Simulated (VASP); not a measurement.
# Zn16HNO15 (a cell with a defect) in VASP: notebook

The runs below take Zn16HNO15 (a cell with a defect) through single point, with HSE06.

Program: VASP 6.6.1. These are calculated values, not measurements. Logs are shortened: lines on timing, memory, paths and dates and some standing lists are left out, and cuts for length are marked.

## Step 1: The cell of the first run

The cell holds a defect, 33 atoms: a = 6.559 Å, b = 6.559 Å, c = 10.587 Å, α = 90.00°, β = 90.00°, γ = 120.00°.

## Step 2: Single point, HSE06

POSCAR

```
Zn16HNO15
1.0
    6.5590399500      0.0000000000      0.0000000000
   -3.2795199700      5.6802952200      0.0000000000
    0.0000000000      0.0000000000     10.5865020900
Zn O N H
16 15 1 1
Direct
    0.1567298640      0.3262681200      0.2520047840
    0.3300064430      0.1647322530     -0.0012069690
    0.1710190850      0.3326603990      0.7502606860
    0.3475873180      0.1735016510      0.4979461730
    0.1567256880      0.8299103830      0.2520016450
    0.3271120490      0.6632827480      0.0037201770
    0.1710267780      0.8378126980      0.7502646870
    0.3243868260      0.6619032310      0.5010740760
    0.6506462730      0.3250646780      0.2421254610
    0.8320425970      0.1639643360     -0.0003553370
    0.6730764350      0.3362696030      0.7524806000
    0.8266193620      0.1509230740      0.5085759990
    0.6602081670      0.8298406890      0.2512104300
    0.8320451300      0.6675425960     -0.0003560110
    0.6606165700      0.8300293870      0.7555714010
    0.8266305980      0.6751343390      0.5085693490
    0.3209707360      0.1602124780      0.1856453290
    0.1673769910      0.3255133260      0.4408414420
    0.3440642040      0.1717582300      0.6850452140
    0.1655609740      0.3323319920      0.9373567280
    0.3236561690      0.6615537180      0.1919802500
    0.1673895760      0.8412937020      0.4408337380
    0.3304685140      0.6649583990      0.6882144770
    0.1655635400      0.8326865820      0.9373581890
    0.8276106860      0.1607694170      0.1857704520
    0.8350719500      0.1620793450      0.6947782380
    0.6653847630      0.3324251710      0.9396648880
    0.8276101320      0.6663163960      0.1857665430
    0.6547120970      0.8270765150      0.4399156320
    0.8350843940      0.6724533330      0.6947745150
    0.6588845620      0.8291739530      0.9414924840
    0.7072496220      0.3533534620      0.4300134130
    0.8887852350      0.4440796470      0.3971477810
```

INCAR.step1

```
SYSTEM = Zn16HNO15
  ALGO = Normal
  EDIFF = 1E-5
  ENCUT = 520
  GGA = PE
  ISIF = 2
  ISMEAR = -1
  LASPH = .TRUE.
  LCHARG = .FALSE.
  LREAL = Auto
  LUSENCCL = .FALSE.
  LWAVE = .TRUE.
  NBANDS = 166
  NELM = 80
  PREC = Accurate
  SIGMA = 0.01
```

INCAR.step2

```
SYSTEM = Zn16HNO15
  ALGO = Normal
  EDIFF = 1E-7
  ENCUT = 520
  GGA = PE
  HFSCREEN = 0.2079
  ISIF = 2
  ISMEAR = -1
  ISTART = 1
  LASPH = .TRUE.
  LCHARG = .FALSE.
  LHFCALC = .TRUE.
  LREAL = Auto
  LUSENCCL = .FALSE.
  LWAVE = .FALSE.
  NBANDS = 166
  NELM = 80
  PREC = Accurate
  PRECFOCK = Fast
  SIGMA = 0.01
```

KPOINTS

```
k-points
0
G
  1 1 1
  0 0 0
```

Potentials or basis: VASP PAW PBE potentials, release 64 (Zn, O, N, H).

Started as:

```console
$ cat potpaw_PBE.64/Zn/POTCAR potpaw_PBE.64/O/POTCAR potpaw_PBE.64/N/POTCAR potpaw_PBE.64/H/POTCAR > POTCAR
$ cp INCAR.step1 INCAR
$ mpirun -np 1 vasp_gam > vasp.out
$ cp INCAR.step2 INCAR
$ mpirun -np 1 vasp_gam > vasp.out
```

OUTCAR:

```text
SYSTEM = Zn16HNO15
   EDIFF = 1E-7
   ENCUT = 520
   GGA = PE
   HFSCREEN = 0.2079
   ISIF = 2
   ISMEAR = -1
   ISTART = 1
   LASPH = .TRUE.
   LHFCALC = .TRUE.
   LREAL = Auto
   NELM = 80
   PREC = Accurate
   PRECFOCK = Fast

 ion  position               nearest neighbor table
   1  0.157  0.326  0.252-  25 2.00  18 2.00  17 2.00  21 2.01
   2  0.330  0.165  0.999-  17 1.98  24 2.00  20 2.00  27 2.01
   3  0.171  0.333  0.750-  20 1.98  26 2.00  23 2.00  19 2.02
   4  0.348  0.174  0.498-  19 1.98  22 1.98  18 1.98  32 2.17
   5  0.157  0.830  0.252-  28 2.00  22 2.00  17 2.00  21 2.01
   6  0.327  0.663  0.004-  21 1.99  31 2.00  20 2.01  24 2.01
[... 23 lines left out ...]
  30  0.835  0.672  0.695-  16 1.97  15 1.99   7 2.00  11 2.01
  31  0.659  0.829  0.941-  15 1.97   6 2.00  10 2.00  14 2.00
  32  0.707  0.353  0.430-  33 1.09   9 2.01  16 2.03  12 2.03   4 2.17
  33  0.889  0.444  0.397-  32 1.09

  LATTYP: Found a hexagonal cell.
 ALAT       =     6.5590399500
 C/A-ratio  =     1.6140322625

  Lattice vectors:

 A1 = (   6.5590399500,   0.0000000000,   0.0000000000)
 A2 = (  -3.2795199700,   5.6802952200,   0.0000000000)
 A3 = (   0.0000000000,   0.0000000000,  10.5865020900)

Analysis of symmetry for initial positions (statically):
=====================================================================
 Subroutine PRICEL returns:
 Original cell was already a primitive cell.

 Routine SETGRP: Setting up the symmetry group for a
 hexagonal supercell.

 Subroutine GETGRP returns: Found  1 space group operations
 (whereof  1 operations were pure point group operations)
 out of a pool of 24 trial point group operations.

The static configuration has the point symmetry C_1 .

Analysis of symmetry for dynamics (positions and initial velocities):
=====================================================================
 Subroutine PRICEL returns:
 Original cell was already a primitive cell.

 Routine SETGRP: Setting up the symmetry group for a
 hexagonal supercell.

 Subroutine GETGRP returns: Found  1 space group operations
 (whereof  1 operations were pure point group operations)
 out of a pool of 24 trial point group operations.

The dynamic configuration has the point symmetry C_1 .

 Subroutine INISYM returns: Found  1 space group operations
 (whereof  1 operations are pure point group operations),
 and found     1 'primitive' translations

----------------------------------------------------------------------------------------

                                     Primitive cell

  volume of cell :     394.4243

  direct lattice vectors                    reciprocal lattice vectors
     6.559039950  0.000000000  0.000000000     0.152461337  0.088023594 -0.000000000
    -3.279519970  5.680295220  0.000000000     0.000000000  0.176047188  0.000000000
     0.000000000  0.000000000 10.586502090     0.000000000 -0.000000000  0.094459907

  length of vectors
     6.559039950  6.559039947 10.586502090     0.176047188  0.176047188  0.094459907

  position of ions in fractional coordinates (direct lattice)
     0.156729864  0.326268120  0.252004784
     0.330006443  0.164732253  0.998793031
     0.171019085  0.332660399  0.750260686
     0.347587318  0.173501651  0.497946173
     0.156725688  0.829910383  0.252001645
     0.327112049  0.663282748  0.003720177
[... 25 lines left out ...]
     0.707249622  0.353353462  0.430013413
     0.888785235  0.444079647  0.397147781

  ion indices of the primitive-cell ions
   primitive index   ion index
                 1           1
                 2           2
                 3           3
                 4           4
                 5           5
                 6           6
[... 25 lines left out ...]
                32          32
                33          33

----------------------------------------------------------------------------------------

 KPOINTS: k-points

Automatic generation of k-mesh.
 Grid dimensions read from file:
 generate k-points for:    1    1    1

 Generating k-lattice:

  Cartesian coordinates                     Fractional coordinates (reciprocal lattice)
     0.152461337  0.088023594 -0.000000000     1.000000000 -0.000000000  0.000000000
     0.000000000  0.176047188  0.000000000     0.000000000  1.000000000  0.000000000
     0.000000000 -0.000000000  0.094459907     0.000000000  0.000000000  1.000000000

  Length of vectors
     0.176047188  0.176047188  0.094459907

  Shift w.r.t. Gamma in fractional coordinates (k-lattice)
     0.000000000  0.000000000  0.000000000

 Subroutine IBZKPT returns following result:
 ===========================================

 Found      1 irreducible k-points:

 Following reciprocal coordinates:
            Coordinates               Weight
  0.000000  0.000000  0.000000      1.000000
   k-points           NKPTS =      1   k-points in BZ     NKDIM =      1   number of bands    NBANDS=    166
[... 15 lines left out ...]
   ENCUT  =  520.0 eV  38.22 Ry    6.18 a.u.  12.20 12.20 19.68*2*pi/ulx,y,z
   NELM   =     80;   NELMIN=  2; NELMDL=  0     # of ELM steps
   EDIFF  = 0.1E-06   stopping-criterion for ELM
   LREAL  =      T    real-space projection
   EDIFFG = 0.1E-05   stopping-criterion for IOM
   NSW    =      0    number of steps for IOM
   IBRION =     -1    ionic relax: 0-MD 1-quasi-New 2-CG
   NFREE  =      0    steps in history (QN), initial steepest desc. (CG)
   ISIF   =      2    stress and relaxation
   ISYM   =      3    0-nonsym 1-usesym 2-fastsym
   POTIM  = 0.5000    time-step for ionic-motion
   TEBEG  =    0.0;   TEEND  =   0.0 temperature during run
   PSTRESS=    0.0 pullay stress
   NELECT =     288.0000    total number of electrons
   NUPDOWN=      -1.0000    fix difference up-down
   EMIN   =  10.00;   EMAX   =-10.00  energy-range for DOS
   EFERMI =   0.00;   METHOD = LEGACY
   ISMEAR =    -1;   SIGMA  =   0.01  broadening in eV -4-tet -1-fermi 0-gaus
   EFERMI_NEDOS =   21; number of points for ismear=-14 and -15
   IALGO  =     38    algorithm
   IMIX   =      1    mixing-type and parameters
     AMIX     =   0.40;   BMIX     =  1.00
     AMIX_MAG =   1.60;   BMIX_MAG =  1.00
  volume/ion in A,a.u.               =      11.95        80.66
  Fermi-wavevector in a.u.,A,eV,Ry     =   1.474182  2.785800 29.568352  2.173213
  Thomas-Fermi vector in A             =   2.588984
   LORBIT       =      0    0 simple, 1 ext, 2 COOP (PROOUT), +10 PAW based schemes
   GGA     = PE    functional components
   LHFCALC =     T    Hartree Fock is set to
   PRECFOCK=fast      Normal, Fast or Accurate (Low or Medium for compatibility)
   ENCUT4O =  -1.0   cutoff for four orbital integrals eV
   NKREDX  =     1    reduce k-point grid by
   NKREDY  =     1    reduce k-point grid by
   NKREDZ  =     1    reduce k-point grid by
   AEXX    =    0.2500 exact exchange contribution
   HFSCREEN=    0.2079 screening length (either q_TF or 0.3 A-1)
   HFSCREENC=   0.2079 screening length for correlation (either q_TF or 0.3 A-1)
   ENCUTFOCK=  -1.0 apply spherical cutoff to Coloumb kernel
   IVDW    =     0    specifies the selected vdW correction
   LEPSILON=     F    determine dielectric tensor
   LRPA    =     F    only Hartree local field effects (RPA)
 non-spin polarized calculation
  energy-cutoff  :      520.00
  volume of cell :      394.42
 maximum number of plane-waves:      5306
 NGX is ok and might be reduce to    50
  NGX = 28; NGY = 28; NGZ = 42

 number of electron     288.0000044 magnetization

 Free energy of the ion-electron system (eV)
  ---------------------------------------------------
  ext. energy  EPLUGINS =         0.00000000
  ---------------------------------------------------
  free energy    TOTEN  =      -181.34666802 eV

  energy without entropy =     -181.34666802  energy(sigma->0) =     -181.34666802

 E-fermi :   0.4599     XC(G=0):  -8.7720

 val. band max:        0.1536571246   @ k =   0.0000   0.0000   0.0000
 cond. band min:       2.3552479663   @ k =   0.0000   0.0000   0.0000
 fundamental gap:      2.2015908416
 Fermi energy:         0.4598831728

 k-point     1 :       0.0000    0.0000    0.0000
  band No.  band energies     occupation
      1     -19.2815      2.00000
      2     -18.9693      2.00000
      3     -18.9011      2.00000
      4     -18.6805      2.00000
      5     -18.6436      2.00000
      6     -18.6195      2.00000
[... 148 lines left out ...]
    155       7.4163      0.00000
    156       7.5405      0.00000
 [bands above 156 left out]

------------------------ aborting loop because EDIFF is reached ----------------------------------------

  FORCE on cell =-STRESS in cart. coord.  units (eV):
  Direction    XX          YY          ZZ          XY          YZ          ZX
  --------------------------------------------------------------------------------------
  -------------------------------------------------------------------------------------
  Total       -2.5657903      0.2562344     -8.4155527     -2.4510340      1.1194753      1.9327706
  in kB      -10.4224081      1.0408409    -34.1845256     -9.9562606      4.5473818      7.8510407
  external PRESSURE =     -14.5220309 kB  Pullay stress =       0.0000000 kB

 VOLUME and BASIS-vectors are now :
 -----------------------------------------------------------------------------
  energy-cutoff  :      520.00
  volume of cell :      394.42
      direct lattice vectors                 reciprocal lattice vectors
     6.559039950  0.000000000  0.000000000     0.152461337  0.088023594 -0.000000000
    -3.279519970  5.680295220  0.000000000     0.000000000  0.176047188  0.000000000
     0.000000000  0.000000000 10.586502090     0.000000000 -0.000000000  0.094459907

 POSITION                                       TOTAL-FORCE (eV/Angst)
 -----------------------------------------------------------------------------------
     -0.04201      1.85330      2.66785        -0.001305     -0.007354     -0.002507
      1.62428      0.93573     10.57372         0.004343      0.003044     -0.000748
      0.03075      1.88961      7.94264         0.006349      0.000095     -0.001435
      1.71084      0.98554      5.27151         0.010235      0.006083      0.000152
     -1.69374      4.71414      2.66782        -0.007319      0.001811     -0.001904
     -0.02971      3.76764      0.03938        -0.003891     -0.002068      0.006051
[... 25 lines left out ...]
      3.48005      2.00715      4.55234         2.019574      1.165132     -0.769041
      4.37321      2.52250      4.20441        -2.037268     -1.175482      0.775747
 -----------------------------------------------------------------------------------
    total drift:                               -0.007541     -0.003435      0.005052

  FREE ENERGIE OF THE ION-ELECTRON SYSTEM (eV)
  ---------------------------------------------------
  free  energy   TOTEN  =      -181.3466680166 eV

  energy  without entropy=     -181.3466680166  energy(sigma->0) =     -181.34666802
```

Run time: 5.8 min. Hardware: 1 × NVIDIA H100 80GB with 1 thread of AMD EPYC 7R13 (Zen 3), shared host; peak memory 1.4 GiB.

Results:

```
Free energy            : -181.3467 eV
Pressure               : -1.5 GPa
Largest force          : 2.477 eV/Å
Band gap on the k mesh : 2.20 eV
```

Forces in eV/Å, atoms in the order of the input:
```
Zn  -0.001 -0.007 -0.003
Zn   0.004  0.003 -0.001
Zn   0.006  0.000 -0.001
Zn   0.010  0.006  0.000
Zn  -0.007  0.002 -0.002
Zn  -0.004 -0.002  0.006
Zn   0.003  0.005 -0.002
Zn  -0.003 -0.002  0.000
Zn   0.032  0.019  0.072
Zn   0.005  0.003 -0.004
Zn   0.008  0.004 -0.004
Zn  -0.041  0.052 -0.036
Zn   0.004  0.002  0.005
Zn   0.004  0.002 -0.004
Zn  -0.007 -0.004  0.001
Zn   0.025 -0.061 -0.036
O   -0.012 -0.007 -0.001
O    0.009 -0.018  0.010
O    0.000 -0.001 -0.006
O   -0.007 -0.001 -0.005
O   -0.002  0.000  0.005
O   -0.012  0.016  0.009
O    0.000 -0.002  0.002
O   -0.002 -0.006 -0.005
O    0.001 -0.004  0.004
O    0.008  0.001  0.000
O   -0.002  0.000  0.002
O   -0.003  0.002  0.003
O   -0.002  0.000 -0.018
O    0.004  0.007  0.001
O    0.000  0.000  0.000
N    2.020  1.165 -0.769
H   -2.037 -1.175  0.776
```

Stress tensor (GPa, compression positive):
```
-1.04 -1.00  0.79
-1.00  0.10  0.45
 0.79  0.45 -3.42
```

Caveat: the k points lie up to 1.11 Å⁻¹ apart; the PAW data sets were made with another functional, which shifts forces and pressure a little.

## Step 3: Single point, HSE06

POSCAR, as its differences from that of step 2:

```diff
@@ -39,3 +39,3 @@
     0.6588845620      0.8291739530      0.9414924840
-    0.7072496220      0.3533534620      0.4300134130
-    0.8887852350      0.4440796470      0.3971477810
+    0.7056220150      0.3525400240      0.4303010530
+    0.9116206600      0.4554921410      0.3931163430
```

INCAR.step1

```
PREC = Accurate ; ENCUT = 520
EDIFF = 1E-5 ; ISMEAR = -1
SIGMA = 0.01 ; LREAL = Auto
LASPH = T ; NELM = 60
ALGO = Normal ; ISIF = 2
LWAVE = T ; LCHARG = F
GGA = PE ; NBANDS = 166
LUSENCCL = F
```

INCAR.step2

```
PREC = Accurate ; ENCUT = 520
EDIFF = 1E-7 ; ISMEAR = -1
SIGMA = 0.01 ; LREAL = Auto
LASPH = T ; NELM = 60
ALGO = Normal ; ISIF = 2
LWAVE = F ; LCHARG = F
GGA = PE ; LHFCALC = T
HFSCREEN = 0.2079 ; PRECFOCK = Fast
ISTART = 1 ; NBANDS = 166
LUSENCCL = F
```

KPOINTS

```
Automatic mesh
0
Gamma
  1 1 1
```

Potentials or basis: VASP PAW PBE potentials, release 64 (Zn, O, N, H).

Started as:

```console
$ cat potpaw_PBE.64/Zn/POTCAR potpaw_PBE.64/O/POTCAR potpaw_PBE.64/N/POTCAR potpaw_PBE.64/H/POTCAR > POTCAR
$ cp INCAR.step1 INCAR
$ mpirun -np 1 vasp_gam > vasp.out
$ cp INCAR.step2 INCAR
$ mpirun -np 1 vasp_gam > vasp.out
```

It took 5.2 min on 1 × NVIDIA H100 80GB with 1 thread of AMD EPYC 7R13 (Zen 3), shared host; peak memory 1.4 GiB.

It converged, with:

| Property | Result |
| --- | --- |
| Free energy | -180.7882 eV |
| Pressure | -1.8 GPa |
| Largest force | 4.731 eV/Å |
| Band gap on the k mesh | 2.14 eV |

Forces in eV/Å, atoms in the order of the input:
```
Zn  -0.008 -0.022 -0.018
Zn   0.005  0.003  0.002
Zn  -0.006  0.005  0.003
Zn  -0.080 -0.046  0.030
Zn  -0.024  0.003 -0.017
Zn  -0.002 -0.001  0.005
Zn   0.001 -0.009  0.003
Zn   0.014  0.008  0.014
Zn   0.108  0.062  0.186
Zn   0.004  0.000  0.006
Zn   0.018  0.010 -0.004
Zn  -0.106  0.150 -0.105
Zn   0.012  0.007  0.003
Zn   0.001  0.003  0.006
Zn  -0.005 -0.003  0.002
Zn   0.077 -0.167 -0.105
O   -0.017 -0.009 -0.002
O    0.069 -0.065  0.039
O    0.009  0.005 -0.039
O   -0.003  0.000 -0.011
O   -0.002  0.000  0.004
O   -0.023  0.091  0.039
O   -0.001 -0.002  0.000
O    0.001 -0.003 -0.011
O    0.018 -0.021 -0.019
O    0.015  0.001  0.005
O   -0.004 -0.001 -0.004
O   -0.010  0.025 -0.020
O    0.004  0.004 -0.021
O    0.007  0.013  0.006
O   -0.003 -0.002 -0.006
N    3.834  2.212 -1.416
H   -3.903 -2.252  1.443
```

Stress tensor (GPa, compression positive):
```
-1.73 -1.38  1.06
-1.38 -0.14  0.61
 1.06  0.61 -3.64
```

Levels at points of the mesh, in eV from the valence-band top:
```tsv
k point	band 142	band 143	band 144	band 145	band 146	band 147
(0.00, 0.00, 0.00)	-0.43	-0.10	0.00	2.14	4.72	4.92
```

Caveat: the k points lie up to 1.11 Å⁻¹ apart; the PAW data sets were made with another functional, which shifts forces and pressure a little.

## Step 4: Single point, HSE06

POSCAR, as its differences from that of step 3:

```diff
@@ -39,3 +39,3 @@
     0.6588845620      0.8291739530      0.9414924840
-    0.7056220150      0.3525400240      0.4303010530
-    0.9116206600      0.4554921410      0.3931163430
+    0.7038260340      0.3516424370      0.4306184480
+    0.9368183700      0.4680852380      0.3886678590
```

INCAR.step1

```
ALGO = Normal ; EDIFF = 1E-5
ENCUT = 520 ; GGA = PE
ISIF = 2 ; ISMEAR = -1
LASPH = T ; LCHARG = F
LREAL = Auto ; LUSENCCL = F
LWAVE = T ; NBANDS = 166
NELM = 60 ; PREC = Accurate
SIGMA = 0.01
```

INCAR.step2

```
ALGO = Normal ; EDIFF = 1E-6
ENCUT = 520 ; GGA = PE
HFSCREEN = 0.2079 ; ISIF = 2
ISMEAR = -1 ; ISTART = 1
LASPH = T ; LCHARG = F
LHFCALC = T ; LREAL = Auto
LUSENCCL = F ; LWAVE = F
NBANDS = 166 ; NELM = 60
PREC = Accurate ; PRECFOCK = Fast
SIGMA = 0.01
```

KPOINTS

```
k-points
0
Gamma
  1 1 1
```

Started as:

```console
$ cat potpaw_PBE.64/Zn/POTCAR potpaw_PBE.64/O/POTCAR potpaw_PBE.64/N/POTCAR potpaw_PBE.64/H/POTCAR > POTCAR
$ cp INCAR.step1 INCAR
$ mpirun -np 1 vasp_gam > vasp.out
$ cp INCAR.step2 INCAR
$ mpirun -np 1 vasp_gam > vasp.out
```

It took 3.6 min on 1 × NVIDIA H100 80GB with 1 thread of AMD EPYC 7R13 (Zen 3), shared host; peak memory 1.4 GiB.

It converged, with:

* Free energy: -179.9713 eV
* Pressure: -2.0 GPa
* Largest force: 5.182 eV/Å
* Band gap on the k mesh: 2.06 eV

Forces on the atoms (eV/Å):
```
Zn  -0.028 -0.038 -0.036
Zn   0.005  0.003  0.006
Zn  -0.023  0.011  0.011
Zn  -0.157 -0.091  0.049
Zn  -0.048 -0.006 -0.036
Zn   0.002  0.001  0.006
Zn  -0.002 -0.026  0.011
Zn   0.031  0.018  0.032
Zn   0.198  0.114  0.319
Zn   0.004 -0.004  0.018
Zn   0.032  0.018 -0.003
Zn  -0.185  0.267 -0.188
Zn   0.023  0.013 -0.002
Zn  -0.003  0.005  0.018
Zn  -0.003 -0.002  0.006
Zn   0.139 -0.294 -0.188
O   -0.024 -0.014 -0.004
O    0.125 -0.134  0.087
O    0.020  0.011 -0.082
O    0.003  0.001 -0.019
O    0.004  0.003  0.000
O   -0.054  0.174  0.087
O   -0.002 -0.003 -0.005
O    0.004  0.001 -0.019
O    0.034 -0.043 -0.045
O    0.024  0.000  0.010
O   -0.007 -0.003 -0.013
O   -0.021  0.050 -0.046
O    0.013  0.009 -0.021
O    0.011  0.022  0.010
O   -0.007 -0.004 -0.015
N    4.183  2.413 -1.479
H   -4.288 -2.475  1.531
```

Stress tensor (GPa, compression positive):
```
-1.98 -1.49  1.16
-1.49 -0.26  0.67
 1.16  0.67 -3.81
```

Levels at points of the mesh, in eV from the valence-band top:
| k point | band 141 | band 142 | band 143 | band 144 | band 145 | band 146 | band 147 | band 148 |
| --- | --- | --- | --- | --- | --- | --- | --- | --- |
| (0.00, 0.00, 0.00) | -0.57 | -0.46 | -0.11 | 0.00 | 2.06 | 4.37 | 4.89 | 5.60 |

Caveat: the k points lie up to 1.11 Å⁻¹ apart; the PAW data sets were made with another functional, which shifts forces and pressure a little.

## Step 5: The runs side by side

```tsv
cell	gap on the mesh (eV)	pressure (GPa)	largest force (eV/Å)
as given, atomic positions A	2.20	-1.5	2.48
as given, atomic positions B	2.14	-1.8	4.73
as given, atomic positions C	2.06	-2.0	5.18
```

Alike in all rows: task single point; level HSE06; potentials or basis VASP PAW PBE potentials, release 64 (Zn, O, N, H); no spin polarisation; k mesh 1 × 1 × 1; cutoff (eV) 520; smearing fermi-dirac 0.01 eV.

Caveats: all runs use coarse meshes; the PAW data sets were made with another functional, which shifts forces and pressure a little.

Absolute energies hang on the potentials; compare differences alone.
